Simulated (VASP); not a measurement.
# CmSe2 under several levels and settings, part 3 of 3

Aim: see what CmSe2 gives as the level of theory, the job and the settings change. The start is a cell from a database of measured crystal structures.

VASP 6.6.1, plane waves and PAW; the level of theory is named at each step.

Still holding for the runs below: The k-mesh is coarse for a metal.

So far. Step 2 (Reference run): The pressure is 1.73 GPa and the largest force 0.314 eV/Å, so the cell is not at a minimum at these settings.

## 3. Relaxing cell and atoms (r2SCAN + rVV10 + U, through ASE) (continued)

Level of this step: r2SCAN with rVV10, DFT+U (Cm f 8 eV), no spin polarisation; plane waves and PAW (Cm, Se) (VASP).

OUTCAR, selected parts (step 3):

```text
 Found     20 irreducible k-points:

   k-points           NKPTS =     20   k-points in BZ     NKDIM =     20   number of bands    NBANDS=     37

   NELECT =      60.0000    total number of electrons

atom =   1  type =  1  l = 3

 onsite density matrix

spin component  1

  0.5705  0.0000  0.4864  0.0000  0.0000 -0.0000 -0.0000
  0.0000  1.0017  0.0000 -0.0000 -0.0000 -0.0000  0.0000
  0.4864  0.0000  0.4314 -0.0000 -0.0000  0.0000  0.0000
  0.0000 -0.0000 -0.0000  0.7794  0.0000  0.0000 -0.0000
  0.0000 -0.0000 -0.0000  0.0000  0.4314  0.0000 -0.4864
 -0.0000 -0.0000  0.0000  0.0000  0.0000  0.0033 -0.0000
 -0.0000  0.0000  0.0000 -0.0000 -0.4864 -0.0000  0.5705

spin component  2

 occupancies and eigenvectors

  o =  0.0033  v =  0.0000 -0.0000  0.0000 -0.0000 -0.0000  1.0000 -0.0000  0.0000  0.0000  0.0000  0.0000  0.0000  0.0000  0.0000      0.0000  0.0000  0.0000  0.0000  0.0000  0.0000  0.0000  0.0000  0.0000  0.0000  0.0000  0.0000  0.0000  0.0000
  o =  0.0033  v =  0.0000  0.0000  0.0000  0.0000  0.0000  0.0000  0.0000  0.0000 -0.0000  0.0000 -0.0000 -0.0000  1.0000 -0.0000      0.0000  0.0000  0.0000  0.0000  0.0000  0.0000  0.0000  0.0000  0.0000  0.0000  0.0000  0.0000  0.0000  0.0000
  o =  0.0096  v =  0.0000  0.0000 -0.0000  0.0000  0.7555  0.0000  0.6551  0.0000  0.0000  0.0000  0.0000  0.0000  0.0000  0.0000      0.0000  0.0000  0.0000  0.0000  0.0000  0.0000  0.0000  0.0000  0.0000  0.0000  0.0000  0.0000  0.0000  0.0000
  o =  0.0096  v =  0.0000  0.0000  0.0000  0.0000  0.0000  0.0000  0.0000  0.0000  0.0000 -0.0000  0.0000  0.7555  0.0000  0.6551      0.0000  0.0000  0.0000  0.0000  0.0000  0.0000  0.0000  0.0000  0.0000  0.0000  0.0000  0.0000  0.0000  0.0000
  o =  0.0096  v =  0.0000  0.0000  0.0000  0.0000  0.0000  0.0000  0.0000 -0.6551  0.0000  0.7555  0.0000  0.0000 -0.0000 -0.0000      0.0000  0.0000  0.0000  0.0000  0.0000  0.0000  0.0000  0.0000  0.0000  0.0000  0.0000  0.0000  0.0000  0.0000
  o =  0.0096  v = -0.6551  0.0000  0.7555  0.0000  0.0000 -0.0000 -0.0000  0.0000  0.0000  0.0000  0.0000  0.0000  0.0000  0.0000      0.0000  0.0000  0.0000  0.0000  0.0000  0.0000  0.0000  0.0000  0.0000  0.0000  0.0000  0.0000  0.0000  0.0000
  o =  0.7794  v =  0.0000  0.0000  0.0000  0.0000  0.0000  0.0000  0.0000  0.0000 -0.0000 -0.0000  1.0000 -0.0000  0.0000 -0.0000      0.0000  0.0000  0.0000  0.0000  0.0000  0.0000  0.0000  0.0000  0.0000  0.0000  0.0000  0.0000  0.0000  0.0000
  o =  0.7794  v =  0.0000 -0.0000 -0.0000  1.0000 -0.0000  0.0000 -0.0000  0.0000  0.0000  0.0000  0.0000  0.0000  0.0000  0.0000      0.0000  0.0000  0.0000  0.0000  0.0000  0.0000  0.0000  0.0000  0.0000  0.0000  0.0000  0.0000  0.0000  0.0000
  o =  0.9923  v =  0.0000  0.0000 -0.0000 -0.0000  0.6551  0.0000 -0.7555  0.0000  0.0000  0.0000  0.0000  0.0000  0.0000  0.0000      0.0000  0.0000  0.0000  0.0000  0.0000  0.0000  0.0000  0.0000  0.0000  0.0000  0.0000  0.0000  0.0000  0.0000
  o =  0.9923  v =  0.0000  0.0000  0.0000  0.0000  0.0000  0.0000  0.0000  0.0000  0.0000 -0.0000 -0.0000  0.6551  0.0000 -0.7555      0.0000  0.0000  0.0000  0.0000  0.0000  0.0000  0.0000  0.0000  0.0000  0.0000  0.0000  0.0000  0.0000  0.0000
  o =  0.9923  v = -0.7555  0.0000 -0.6551 -0.0000 -0.0000  0.0000  0.0000  0.0000  0.0000  0.0000  0.0000  0.0000  0.0000  0.0000      0.0000  0.0000  0.0000  0.0000  0.0000  0.0000  0.0000  0.0000  0.0000  0.0000  0.0000  0.0000  0.0000  0.0000
  o =  0.9923  v =  0.0000  0.0000  0.0000  0.0000  0.0000  0.0000  0.0000 -0.7555  0.0000 -0.6551 -0.0000 -0.0000  0.0000  0.0000      0.0000  0.0000  0.0000  0.0000  0.0000  0.0000  0.0000  0.0000  0.0000  0.0000  0.0000  0.0000  0.0000  0.0000
  o =  1.0017  v =  0.0000  0.0000  0.0000  0.0000  0.0000  0.0000  0.0000  0.0000  1.0000 -0.0000  0.0000 -0.0000 -0.0000  0.0000      0.0000  0.0000  0.0000  0.0000  0.0000  0.0000  0.0000  0.0000  0.0000  0.0000  0.0000  0.0000  0.0000  0.0000
  o =  1.0017  v =  0.0000  1.0000 -0.0000  0.0000 -0.0000 -0.0000  0.0000  0.0000  0.0000  0.0000  0.0000  0.0000  0.0000  0.0000      0.0000  0.0000  0.0000  0.0000  0.0000  0.0000  0.0000  0.0000  0.0000  0.0000  0.0000  0.0000  0.0000  0.0000

atom =   2  type =  1  l = 3

 onsite density matrix

spin component  1

  0.5705  0.0000  0.4864  0.0000  0.0000 -0.0000  0.0000
  0.0000  1.0017  0.0000  0.0000 -0.0000 -0.0000  0.0000
  0.4864  0.0000  0.4314  0.0000 -0.0000  0.0000  0.0000
  0.0000  0.0000  0.0000  0.7794  0.0000 -0.0000 -0.0000
  0.0000 -0.0000 -0.0000  0.0000  0.4314  0.0000 -0.4864
 -0.0000 -0.0000  0.0000 -0.0000  0.0000  0.0033 -0.0000
  0.0000  0.0000  0.0000 -0.0000 -0.4864 -0.0000  0.5705

spin component  2

 occupancies and eigenvectors

  o =  0.0033  v =  0.0000  0.0000  0.0000 -0.0000  0.0000  1.0000  0.0000  0.0000  0.0000  0.0000  0.0000  0.0000  0.0000  0.0000      0.0000  0.0000  0.0000  0.0000  0.0000  0.0000  0.0000  0.0000  0.0000  0.0000  0.0000  0.0000  0.0000  0.0000
  o =  0.0033  v =  0.0000  0.0000  0.0000  0.0000  0.0000  0.0000  0.0000  0.0000  0.0000  0.0000 -0.0000  0.0000  1.0000  0.0000      0.0000  0.0000  0.0000  0.0000  0.0000  0.0000  0.0000  0.0000  0.0000  0.0000  0.0000  0.0000  0.0000  0.0000
[...]
o =  0.0096  v =  0.0000  0.0000  0.0000  0.0000  0.0000  0.0000  0.0000  0.0000  0.0000 -0.0000 -0.0000  0.7555 -0.0000  0.6551      0.0000  0.0000  0.0000  0.0000  0.0000  0.0000  0.0000  0.0000  0.0000  0.0000  0.0000  0.0000  0.0000  0.0000
  o =  0.7794  v =  0.0000  0.0000  0.0000  0.0000  0.0000  0.0000  0.0000  0.0000  0.0000  0.0000 -1.0000  0.0000  0.0000 -0.0000      0.0000  0.0000  0.0000  0.0000  0.0000  0.0000  0.0000  0.0000  0.0000  0.0000  0.0000  0.0000  0.0000  0.0000
  o =  0.7794  v =  0.0000  0.0000  0.0000 -1.0000  0.0000  0.0000 -0.0000  0.0000  0.0000  0.0000  0.0000  0.0000  0.0000  0.0000      0.0000  0.0000  0.0000  0.0000  0.0000  0.0000  0.0000  0.0000  0.0000  0.0000  0.0000  0.0000  0.0000  0.0000
  o =  0.9923  v = -0.7555  0.0000 -0.6551 -0.0000 -0.0000  0.0000 -0.0000  0.0000  0.0000  0.0000  0.0000  0.0000  0.0000  0.0000      0.0000  0.0000  0.0000  0.0000  0.0000  0.0000  0.0000  0.0000  0.0000  0.0000  0.0000  0.0000  0.0000  0.0000
  o =  0.9923  v =  0.0000  0.0000  0.0000  0.0000  0.0000  0.0000  0.0000 -0.7555  0.0000 -0.6551 -0.0000 -0.0000  0.0000 -0.0000      0.0000  0.0000  0.0000  0.0000  0.0000  0.0000  0.0000  0.0000  0.0000  0.0000  0.0000  0.0000  0.0000  0.0000
  o =  0.9923  v =  0.0000  0.0000 -0.0000  0.0000  0.6551 -0.0000 -0.7555  0.0000  0.0000  0.0000  0.0000  0.0000  0.0000  0.0000      0.0000  0.0000  0.0000  0.0000  0.0000  0.0000  0.0000  0.0000  0.0000  0.0000  0.0000  0.0000  0.0000  0.0000
  o =  0.9923  v =  0.0000  0.0000  0.0000  0.0000  0.0000  0.0000  0.0000  0.0000  0.0000 -0.0000  0.0000  0.6551 -0.0000 -0.7555      0.0000  0.0000  0.0000  0.0000  0.0000  0.0000  0.0000  0.0000  0.0000  0.0000  0.0000  0.0000  0.0000  0.0000
  o =  1.0017  v =  0.0000  0.0000  0.0000  0.0000  0.0000  0.0000  0.0000  0.0000 -1.0000 -0.0000 -0.0000  0.0000  0.0000 -0.0000      0.0000  0.0000  0.0000  0.0000  0.0000  0.0000  0.0000  0.0000  0.0000  0.0000  0.0000  0.0000  0.0000  0.0000
  o =  1.0017  v =  0.0000 -1.0000 -0.0000 -0.0000  0.0000  0.0000 -0.0000  0.0000  0.0000  0.0000  0.0000  0.0000  0.0000  0.0000      0.0000  0.0000  0.0000  0.0000  0.0000  0.0000  0.0000  0.0000  0.0000  0.0000  0.0000  0.0000  0.0000  0.0000

 E-fermi :   6.0287

 k-point     1 :       0.0000    0.0000    0.0000
  band No.  band energies     occupation
    ...
     25       5.0753      2.00000
     26       5.1820      2.00000
     27       5.5515      1.99986
     28       5.7924      1.98242
     29       5.7924      1.98242
     30       6.4567      0.00038
     31       7.5487      0.00000
     32       8.0494      0.00000
     33       8.0494      0.00000
     34       9.4773      0.00000
    ...

 k-point     2 :       0.1667    0.0000    0.0000
  band No.  band energies     occupation
    ...
     25       4.8886      2.00000
     26       5.1281      2.00000
     27       5.2225      2.00000
     28       5.2895      2.00000
     29       5.6066      1.99957
     30       6.4810      0.00024
     31       7.1932      0.00000
     32       7.2611      0.00000
     33       8.4283      0.00000
     34       9.6933      0.00000
    ...

 k-point     3 :       0.3333    0.0000    0.0000
  band No.  band energies     occupation
    ...
     27       4.5803      2.00000
     28       5.1928      2.00000
     29       5.4155      1.99999
     30       5.6258      1.99937
     31       5.9320      1.74746
     32       6.1506      0.16054
     33      10.1597      0.00000
     34      10.2589      0.00000
     35      10.5486      0.00000
     36      11.1410      0.00000
    ...

 k-point     4 :       0.5000    0.0000    0.0000
  band No.  band energies     occupation
    ...
     28       4.3683      2.00000
     29       4.7976      2.00000
     30       4.7976      2.00000
     31       5.8297      1.96329
     32       5.8297      1.96329
     33      10.5400      0.00000
     34      10.5400      0.00000
     35      11.5656      0.00000
     36      11.5656      0.00000
     37      12.1053      0.00000

  Total       -0.0004678     -0.0004678     -0.0145216      0.0000000      0.0000000     -0.0000000
  in kB       -0.0052067     -0.0052067     -0.1616308      0.0000000      0.0000000     -0.0000000
  external PRESSURE =      -0.0573481 kB  Pullay stress =       0.0000000 kB

  energy-cutoff  :      400.00
  volume of cell :      143.95
      direct lattice vectors                 reciprocal lattice vectors
     4.074725168  0.000000000  0.000000000     0.245415325  0.000000000 -0.000000000
     0.000000000  4.074725168  0.000000000     0.000000000  0.245415325  0.000000000
     0.000000000  0.000000000  8.669679147    -0.000000000  0.000000000  0.115344522

 POSITION                                       TOTAL-FORCE (eV/Angst)
 -----------------------------------------------------------------------------------
      0.00000      2.03736      6.15873         0.000000      0.000000      0.005078
      2.03736      0.00000      2.51095        -0.000000      0.000000     -0.005078
      0.00000      2.03736      3.19794        -0.000000      0.000000     -0.002596
      2.03736      0.00000      5.47174         0.000000     -0.000000      0.002596
      2.03736      2.03736      0.00000        -0.000000     -0.000000      0.000000
      0.00000      0.00000      0.00000        -0.000000      0.000000      0.000000
 -----------------------------------------------------------------------------------
    total drift:                                0.000000      0.000000      0.000000

  FREE ENERGIE OF THE ION-ELECTRON SYSTEM (eV)
  ---------------------------------------------------
  free  energy   TOTEN  =      -240.7270034392 eV

  energy  without entropy=     -240.6916911110  energy(sigma->0) =     -240.70934728

 reached required accuracy - stopping structural energy minimisation

 total charge
# of ion       s       p       d       f       tot
--------------------------------------------------
    1        2.111   6.322   0.484   7.547  16.464
    2        2.111   6.322   0.484   7.547  16.464
    3        1.440   2.508   0.018   0.000   3.966
    4        1.440   2.508   0.018   0.000   3.966
    5        1.504   2.218   0.038   0.000   3.760
    6        1.504   2.218   0.038   0.000   3.760
--------------------------------------------------
tot         10.110  22.096   1.080  15.094  48.380

[... 6 parts as in an earlier step ...]

[... 4 further parts left out ...]
```

CONTCAR:

```
Cm Se
   1.00000000000000
     4.0747251678695653    0.0000000000000000    0.0000000000000000
     0.0000000000000000    4.0747251678695653    0.0000000000000000
     0.0000000000000000    0.0000000000000000    8.6696791474468284
  Cm              Se
     2     4
Direct
     0.0000000000000000    0.5000000000000000    0.7103752087192904
     0.5000000000000000    0.0000000000000000    0.2896247912807094
     0.0000000000000000    0.5000000000000000    0.3688644643198222
     0.5000000000000000    0.0000000000000000    0.6311355356801777
     0.5000000000000000    0.5000000000000000    0.0000000000000000
     0.0000000000000000    0.0000000000000000    0.0000000000000000
```

This run has no spin polarisation, although Cm can carry a moment. DFT+U on an f shell has many metastable occupations, and no search among them was made. The PAW data sets were made with PBE, which is usual practice but a small mismatch for other functionals. The run keeps the 16 symmetry operations of its start, so it cannot find a distortion of lower symmetry.

Step by step:

```tsv
step	energy less that of the first step (eV)	largest force (eV/Å)	pressure (GPa)	volume (Å³)
1	0.0000	1.2438	1.26	140.41
2	-0.1803	0.7494	-0.57	144.13
3	-0.2237	0.3973	-1.57	147.09
4	-0.2504	0.0869	0.91	142.38
5	-0.2535	0.1499	0.24	143.51
6	-0.2644	0.0736	0.19	143.46
7	-0.2654	0.0541	0.19	143.44
8	-0.2660	0.0367	-0.13	144.12
9	-0.2660	0.0383	-0.08	144.05
10	-0.2663	0.0150	0.01	143.97
11	-0.2664	0.0095	-0.01	143.94
12	-0.2663	0.0034	0.05	143.90
13	-0.2664	0.0057	0.01	143.93
14	-0.2664	0.0040	-0.03	143.94
15	-0.2665	0.0051	-0.01	143.95
```

```tsv
conventional cell, symmetrised	before	after	change
a (Å)	4.096	4.075	-0.5 %
b (Å)	4.096	4.075	-0.5 %
c (Å)	8.369	8.670	+3.6 %
volume (Å³/atom)	23.40	23.99	+2.5 %
```

The atoms that moved most (Å, as changes of fractional coordinates times the final cell):

```tsv
atom	dx	dy	dz	length
Cm2	0.000	0.000	0.170	0.170
Cm1	0.000	0.000	-0.170	0.170
Se4	0.000	0.000	0.010	0.010
Se3	0.000	0.000	-0.010	0.010
```

Final coordinates:

```
Cm Se
1.0
     4.07473    0.00000    0.00000
     0.00000    4.07473    0.00000
     0.00000    0.00000    8.66968
Cm Se
2 4
Direct
  0.00000 0.50000 0.71038
  0.50000 0.00000 0.28962
  0.00000 0.50000 0.36886
  0.50000 0.00000 0.63114
  0.50000 0.50000 0.00000
  0.00000 0.00000 0.00000
```

This step gave:

```
bands                           : 37
irreducible k-points            : 20
free energy (TOTEN)             : -240.7270 eV
energy at zero smearing         : -240.7093 eV
Fermi energy                    : 6.029 eV
pressure                        : -0.005735 GPa
SCF cycles over all ionic steps : 195
```

It ends with a largest force of 0.005 eV/Å and a pressure of -0.01 GPa.

## 4. Outcome

```
pressure (PBE, 7×7×4 mesh, ferromagnetic start)                                              : 1.73 GPa (xx, yy, zz: 1.38, 1.38, 2.42)
moment of the cell (PBE, 7×7×4 mesh, ferromagnetic start)                                    : 13.9 μB
largest site moment (PBE, 7×7×4 mesh, ferromagnetic start)                                   : 6.70 μB on Cm1
relaxed volume (r2SCAN + rVV10 + U, 6×6×3 mesh)                                              : 23.99 Å³/atom
relaxed conventional cell a, b, c (r2SCAN + rVV10 + U, 6×6×3 mesh)                           : 4.075, 4.075, 8.670 Å
space group after relaxing, within 0.02 Å (held by the run) (r2SCAN + rVV10 + U, 6×6×3 mesh) : P4/nmm (No. 129)
```

What this shows: Total energies from different functionals or data sets have different zeros and can't be compared. Reference run: Of the spin moment in the PAW sphere by atom, the largest in size is 6.70 μB, on Cm1. Relaxing cell and atoms (r2SCAN + rVV10 + U, through ASE): The cell grew by 2.5 % in volume. From the first step to the last the energy fell by 0.266 eV, and the largest move was 0.17 Å (Cm2 and 1 other atom alike). Spin-orbit coupling is left out, and with elements this heavy it would split and shift bands near the Fermi level. The k-sampling is coarse for a metal, so the Fermi level, moments, pressures and the shape of the cell carry errors. Only the typed magnetic starts were tried, so the magnetic ground state may differ and with it the other results. No search among competing phases was made, and a listed structure need not be the one stable at ambient conditions. All values are for a static lattice at zero temperature.

Wall times of the underlying runs (VASP, CmSe2, 6 atoms, cutoff 400 eV), all on 2 MPI ranks of AMD EPYC 7R43 (Zen 3), shared host:

| run | level | k-mesh | wall time |
| --- | --- | --- | --- |
| SCF | PBE, spin-polarised | 7×7×4 | 4.9 min |
| whole script (driven by ASE) | r2SCAN+U+rVV10 | 6×6×3 | 51 min |

[Lines on the potential files, build, host, timing and source positions are cut from VASP's logs without a mark.]

[Logs are printed without paths, hosts, clocks, repeated set-up lines and the standing remarks that a program may print on its own settings, such as how far it seeks lower states.]

[Hosts, paths, dates, database ids (printed as entryN), source tags and the programs' standing remarks are cut or masked in the printed files.]

[A measured line is paired with the nearest computed mode of its activity, which favours agreement.]

[In band tables of VASP the shares of atoms and orbitals are scaled to a sum of 1 inside the atoms' spheres.]
